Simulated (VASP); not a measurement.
# ZrAsRu (P-62m) in VASP: single point with r2SCAN

Aim: the single point of ZrAsRu with r2SCAN.

Everything below comes from runs of VASP 6.6.1. Logs are shortened: lines on timing, memory, paths and dates and some standing lists are left out, and cuts for length are marked.

### 1 The cell of the first run

Symmetry: P-62m, No. 189, hexagonal system. Conventional cell: a = 6.524 Å, b = 6.524 Å, c = 3.885 Å, α = 90.00°, β = 90.00°, γ = 120.00°. Within 3.6 Å of Zr (site symmetry m2m) lie 5 As at 2.73 to 2.76 Å and 6 Ru at 2.93 to 3.07 Å and 4 Zr at 3.39 Å. Within 3.3 Å of As (site symmetry -62m) lie 6 Ru at 2.51 Å and 3 Zr at 2.73 Å. As (site symmetry -6) has 3 Ru at 2.52 Å and 6 Zr at 2.76 Å within 3.3 Å. Within 3.3 Å of Ru (site symmetry m2m) lie 4 As at 2.51 to 2.52 Å and 2 Ru at 2.76 Å and 6 Zr at 2.93 to 3.07 Å.

### 2 Single point, r2SCAN (15.91 Å³/atom)

File POSCAR:

```
ZrAsRu
1.0
    6.5242611381      0.0000000000      0.0000000000
   -3.2621305691      5.6501758865      0.0000000000
    0.0000000000      0.0000000000      3.8854026647
Zr As Ru
3 3 3
Direct
    0.4185174568      0.4185174568      0.5000000000
    0.5814825432      0.0000000000      0.5000000000
    0.0000000000      0.5814825432      0.5000000000
    0.0000000000      0.0000000000      0.5000000000
    0.6666666667      0.3333333333      0.0000000000
    0.3333333333      0.6666666667      0.0000000000
    0.0000000000      0.2443700940      0.0000000000
    0.2443700940      0.0000000000      0.0000000000
    0.7556299060      0.7556299060      0.0000000000
```

File INCAR.step1:

```
  ALGO = Normal
  EDIFF = 1E-4
  ENCUT = 520
  GGA = PE
  ISMEAR = 0
  LASPH = True
  LCHARG = False
  LREAL = False
  LWAVE = True
  NBANDS = 56
  NELM = 60
  PREC = Accurate
  SIGMA = 0.1
```

File INCAR.step2:

```
  ALGO = Normal
  EDIFF = 1E-7
  ENCUT = 520
  ISIF = 2
  ISMEAR = 0
  ISTART = 1
  LASPH = True
  LCHARG = False
  LMIXTAU = True
  LREAL = False
  LWAVE = False
  METAGGA = R2SCAN
  NBANDS = 56
  NELM = 60
  PREC = Accurate
  SIGMA = 0.1
```

File KPOINTS:

```
k-points
0
Gamma
  6 6 10
```

Potentials or basis: VASP PAW PBE potentials, release 64 (Zr_sv, As, Ru_pv).

The run is started by

```
$ cat potpaw_PBE.64/Zr_sv/POTCAR potpaw_PBE.64/As/POTCAR potpaw_PBE.64/Ru_pv/POTCAR > POTCAR
$ cp INCAR.step1 INCAR
$ mpirun -np 1 vasp_std > vasp.out
$ cp INCAR.step2 INCAR
$ mpirun -np 1 vasp_std > vasp.out
```

OUTCAR:

```text
EDIFF = 1E-7
   ENCUT = 520
   ISIF = 2
   ISMEAR = 0
   ISTART = 1
   LASPH = True
   LREAL = False
   METAGGA = R2SCAN
   NELM = 60
   PREC = Accurate

 ion  position               nearest neighbor table
   1  0.419  0.419  0.500-   4 2.73   5 2.76   5 2.76   6 2.76   6 2.76   9 2.93   9 2.93   7 3.07
                             7 3.07   8 3.07   8 3.07   3 3.39   2 3.39   3 3.39   2 3.39
   2  0.581  0.000  0.500-   4 2.73   5 2.76   5 2.76   6 2.76   6 2.76   8 2.93   8 2.93   7 3.07
                             7 3.07   9 3.07   9 3.07   3 3.39   3 3.39   1 3.39   1 3.39
   3  0.000  0.581  0.500-   4 2.73   6 2.76   6 2.76   5 2.76   5 2.76   7 2.93   7 2.93   8 3.07
                             8 3.07   9 3.07   9 3.07   2 3.39   2 3.39   1 3.39   1 3.39
   4  0.000  0.000  0.500-   9 2.51   9 2.51   8 2.51   8 2.51   7 2.51   7 2.51   1 2.73   2 2.73
                             3 2.73
   5  0.667  0.333  0.000-   7 2.52   8 2.52   9 2.52   2 2.76   2 2.76   3 2.76   3 2.76   1 2.76
                             1 2.76
   6  0.333  0.667  0.000-   8 2.52   7 2.52   9 2.52   3 2.76   3 2.76   2 2.76   2 2.76   1 2.76
                             1 2.76
   7  0.000  0.244  0.000-   4 2.51   4 2.51   5 2.52   6 2.52   9 2.76   8 2.76   3 2.93   3 2.93
                             2 3.07   2 3.07   1 3.07   1 3.07
   8  0.244  0.000  0.000-   4 2.51   4 2.51   6 2.52   5 2.52   9 2.76   7 2.76   2 2.93   2 2.93
                             3 3.07   3 3.07   1 3.07   1 3.07
   9  0.756  0.756  0.000-   4 2.51   4 2.51   6 2.52   5 2.52   8 2.76   7 2.76   1 2.93   1 2.93
                             3 3.07   3 3.07   2 3.07   2 3.07

  LATTYP: Found a hexagonal cell.
 ALAT       =     6.5242611381
 C/A-ratio  =     0.5955314452

  Lattice vectors:

 A1 = (   6.5242611381,   0.0000000000,   0.0000000000)
 A2 = (  -3.2621305691,   5.6501758865,   0.0000000000)
 A3 = (   0.0000000000,   0.0000000000,   3.8854026647)

Analysis of symmetry for initial positions (statically):
=====================================================================
 Subroutine PRICEL returns:
 Original cell was already a primitive cell.

 Routine SETGRP: Setting up the symmetry group for a
 hexagonal supercell.

 Subroutine GETGRP returns: Found 12 space group operations
 (whereof 12 operations were pure point group operations)
 out of a pool of 24 trial point group operations.

The static configuration has the point symmetry D_3h.

Analysis of symmetry for dynamics (positions and initial velocities):
=====================================================================
 Subroutine PRICEL returns:
 Original cell was already a primitive cell.

 Routine SETGRP: Setting up the symmetry group for a
 hexagonal supercell.

 Subroutine GETGRP returns: Found 12 space group operations
 (whereof 12 operations were pure point group operations)
 out of a pool of 24 trial point group operations.

The dynamic configuration has the point symmetry D_3h.

 Subroutine INISYM returns: Found 12 space group operations
 (whereof 12 operations are pure point group operations),
 and found     1 'primitive' translations

----------------------------------------------------------------------------------------

                                     Primitive cell

  volume of cell :     143.2285

  direct lattice vectors                    reciprocal lattice vectors
     6.524261138  0.000000000  0.000000000     0.153274061  0.088492820  0.000000000
    -3.262130569  5.650175886  0.000000000     0.000000000  0.176985641  0.000000000
     0.000000000  0.000000000  3.885402665     0.000000000  0.000000000  0.257373582

  length of vectors
     6.524261138  6.524261138  3.885402665     0.176985641  0.176985641  0.257373582

  position of ions in fractional coordinates (direct lattice)
     0.418517457  0.418517457  0.500000000
     0.581482543  0.000000000  0.500000000
     0.000000000  0.581482543  0.500000000
     0.000000000  0.000000000  0.500000000
     0.666666667  0.333333333  0.000000000
     0.333333333  0.666666667  0.000000000
     0.000000000  0.244370094  0.000000000
     0.244370094  0.000000000  0.000000000
     0.755629906  0.755629906  0.000000000

  ion indices of the primitive-cell ions
   primitive index   ion index
                 1           1
                 2           2
                 3           3
                 4           4
                 5           5
                 6           6
                 7           7
                 8           8
                 9           9

----------------------------------------------------------------------------------------

 KPOINTS: k-points

Automatic generation of k-mesh.
 Grid dimensions read from file:
 generate k-points for:    6    6   10

 Generating k-lattice:

  Cartesian coordinates                     Fractional coordinates (reciprocal lattice)
     0.025545677  0.014748803  0.000000000     0.166666667  0.000000000  0.000000000
     0.000000000  0.029497607  0.000000000     0.000000000  0.166666667  0.000000000
     0.000000000  0.000000000  0.025737358     0.000000000  0.000000000  0.100000000

  Length of vectors
     0.029497607  0.029497607  0.025737358

  Shift w.r.t. Gamma in fractional coordinates (k-lattice)
     0.000000000  0.000000000  0.000000000

 Subroutine IBZKPT returns following result:
 ===========================================

 Found     42 irreducible k-points:

 Following reciprocal coordinates:
            Coordinates               Weight
  0.000000  0.000000  0.000000      1.000000
  0.166667  0.000000  0.000000      6.000000
  0.333333 -0.000000  0.000000      6.000000
  0.500000 -0.000000  0.000000      3.000000
  0.166667  0.166667  0.000000      6.000000
  0.333333  0.166667  0.000000     12.000000
[... 16 lines left out ...]
  0.166667  0.000000  0.300000     12.000000
  0.333333 -0.000000  0.300000     12.000000
 [... further k-points ...]
   k-points           NKPTS =     42   k-points in BZ     NKDIM =     42   number of bands    NBANDS=     56
   number of dos      NEDOS =    301   number of ions     NIONS =      9
   total plane-waves  NPLWV =  75000
   dimension x,y,z NGX =    50 NGY =   50 NGZ =   30
   dimension x,y,z NGXF=   100 NGYF=  100 NGZF=   60
   ions per type =               3   3   3
   NGX,Y,Z   is equivalent  to a cutoff of  12.74, 12.74, 12.84 a.u.
   NGXF,Y,Z  is equivalent  to a cutoff of  25.48, 25.48, 25.67 a.u.
 SYSTEM =  unknown system
   PREC   = accura    normal or accurate (medium, high low for compatibility)
   ISTART =      1    job   : 0-new  1-cont  2-samecut
   ICHARG =      0    charge: 1-file 2-atom 10-const
   ISPIN  =      1    spin polarized calculation?
   LNONCOLLINEAR =      F non collinear calculations
   LSORBIT =      F    spin-orbit coupling
   LASPH  =      T    aspherical Exc in radial PAW
   ENCUT  =  520.0 eV  38.22 Ry    6.18 a.u.  12.13 12.13  7.22*2*pi/ulx,y,z
   NELM   =     60;   NELMIN=  2; NELMDL=  0     # of ELM steps
   EDIFF  = 0.1E-06   stopping-criterion for ELM
   LREAL  =      F    real-space projection
   EDIFFG = 0.1E-05   stopping-criterion for IOM
   NSW    =      0    number of steps for IOM
   IBRION =     -1    ionic relax: 0-MD 1-quasi-New 2-CG
   NFREE  =      0    steps in history (QN), initial steepest desc. (CG)
   ISIF   =      2    stress and relaxation
   ISYM   =      2    0-nonsym 1-usesym 2-fastsym
   POTIM  = 0.5000    time-step for ionic-motion
   TEBEG  =    0.0;   TEEND  =   0.0 temperature during run
   PSTRESS=    0.0 pullay stress
   NELECT =      93.0000    total number of electrons
   NUPDOWN=      -1.0000    fix difference up-down
   EMIN   =  10.00;   EMAX   =-10.00  energy-range for DOS
   EFERMI =   0.00;   METHOD = LEGACY
   ISMEAR =     0;   SIGMA  =   0.10  broadening in eV -4-tet -1-fermi 0-gaus
   EFERMI_NEDOS =   21; number of points for ismear=-14 and -15
   IALGO  =     38    algorithm
   IMIX   =      4    mixing-type and parameters
     AMIX     =   0.40;   BMIX     =  1.00
     AMIX_MAG =   1.60;   BMIX_MAG =  1.00
  volume/ion in A,a.u.               =      15.91       107.39
  Fermi-wavevector in a.u.,A,eV,Ry     =   1.417618  2.678910 27.342842  2.009642
  Thomas-Fermi vector in A             =   2.538830
   LORBIT       =      0    0 simple, 1 ext, 2 COOP (PROOUT), +10 PAW based schemes
   METAGGA = R2SCAN    functional components
   LHFCALC =     F    Hartree Fock is set to
   AEXX    =    0.0000 exact exchange contribution
   IVDW    =     0    specifies the selected vdW correction
   LEPSILON=     F    determine dielectric tensor
   LRPA    =     F    only Hartree local field effects (RPA)
 non-spin polarized calculation
 Gauss-broadening in eV      SIGMA  =   0.10
  energy-cutoff  :      520.00
  volume of cell :      143.23
 maximum number of plane-waves:      3902
 NGX is ok and might be reduce to    50
   NGX = 25   NGY = 25   NGZ = 15

 number of electron      93.0000000 magnetization

 Free energy of the ion-electron system (eV)
  ---------------------------------------------------
  ext. energy  EPLUGINS =         0.00000000
  ---------------------------------------------------
  free energy    TOTEN  =      -197.11473281 eV

  energy without entropy =     -197.07989751  energy(sigma->0) =     -197.09731516

 E-fermi :  11.2845     XC(G=0): -13.4476

 val. band max:       11.2806576153   @ k =   0.1667   0.1667   0.3000
 cond. band min:      11.2874793142   @ k =   0.3333   0.3333   0.2000
 fundamental gap:      0.0068216989
 Fermi energy:        11.2845157474

 k-point     1 :       0.0000    0.0000    0.0000
  band No.  band energies     occupation
      1     -39.6485      2.00000
      2     -39.6081      2.00000
      3     -39.6081      2.00000
      4     -33.0242      2.00000
      5     -32.8034      2.00000
      6     -32.8034      2.00000
[... 1405 lines left out ...]
     55      14.0717      0.00000
     56      14.4885      0.00000

 [... further k-points ...]

------------------------ aborting loop because EDIFF is reached ----------------------------------------

  FORCE on cell =-STRESS in cart. coord.  units (eV):
  Direction    XX          YY          ZZ          XY          YZ          ZX
  --------------------------------------------------------------------------------------
  -------------------------------------------------------------------------------------
  Total        6.1976839      6.1976839      6.1677558     -0.0000000      0.0000000      0.0000000
  in kB       69.3283182     69.3283182     68.9935374     -0.0000000      0.0000000      0.0000000
  external PRESSURE =      69.2167246 kB  Pullay stress =       0.0000000 kB

 VOLUME and BASIS-vectors are now :
 -----------------------------------------------------------------------------
  energy-cutoff  :      520.00
  volume of cell :      143.23
      direct lattice vectors                 reciprocal lattice vectors
     6.524261138  0.000000000  0.000000000     0.153274061  0.088492820  0.000000000
    -3.262130569  5.650175886  0.000000000     0.000000000  0.176985641  0.000000000
     0.000000000  0.000000000  3.885402665     0.000000000  0.000000000  0.257373582

 POSITION                                       TOTAL-FORCE (eV/Angst)
 -----------------------------------------------------------------------------------
      1.36526      2.36470      1.94270         0.000034      0.000059     -0.000000
      3.79374      0.00000      1.94270        -0.000068      0.000000      0.000000
     -1.89687      3.28548      1.94270         0.000034     -0.000059      0.000000
      0.00000      0.00000      1.94270         0.000000      0.000000      0.000000
      3.26213      1.88339      0.00000         0.000000      0.000000      0.000000
     -0.00000      3.76678      0.00000         0.000000      0.000000      0.000000
     -0.79717      1.38073      0.00000        -0.011842      0.020511      0.000000
      1.59433      0.00000      0.00000         0.023684      0.000000     -0.000000
      2.46496      4.26944      0.00000        -0.011842     -0.020511     -0.000000
 -----------------------------------------------------------------------------------
    total drift:                                0.000009      0.000016     -0.000000

  FREE ENERGIE OF THE ION-ELECTRON SYSTEM (eV)
  ---------------------------------------------------
  free  energy   TOTEN  =      -197.1147328071 eV

  energy  without entropy=     -197.0798975072  energy(sigma->0) =     -197.09731516
```

It took 49 min on 1 thread of AMD EPYC 7R13, shared host; peak memory 0.45 GiB.

Results:

- Free energy: -197.1147 eV
- Pressure: 6.9 GPa
- Largest force: 0.024 eV/Å
- Band gap on the k mesh: zero (an odd number of electrons rules out a gap without spin polarisation)

Forces in eV/Å, atoms in the order of the input:
```
Zr   0.000  0.000  0.000
Zr   0.000  0.000  0.000
Zr   0.000  0.000  0.000
As   0.000  0.000  0.000
As   0.000  0.000  0.000
As   0.000  0.000  0.000
Ru  -0.012  0.021  0.000
Ru   0.024  0.000  0.000
Ru  -0.012 -0.021  0.000
```

Caveat: the cell stands under pressure; the PAW data sets were made with another functional, which shifts forces and pressure a little.
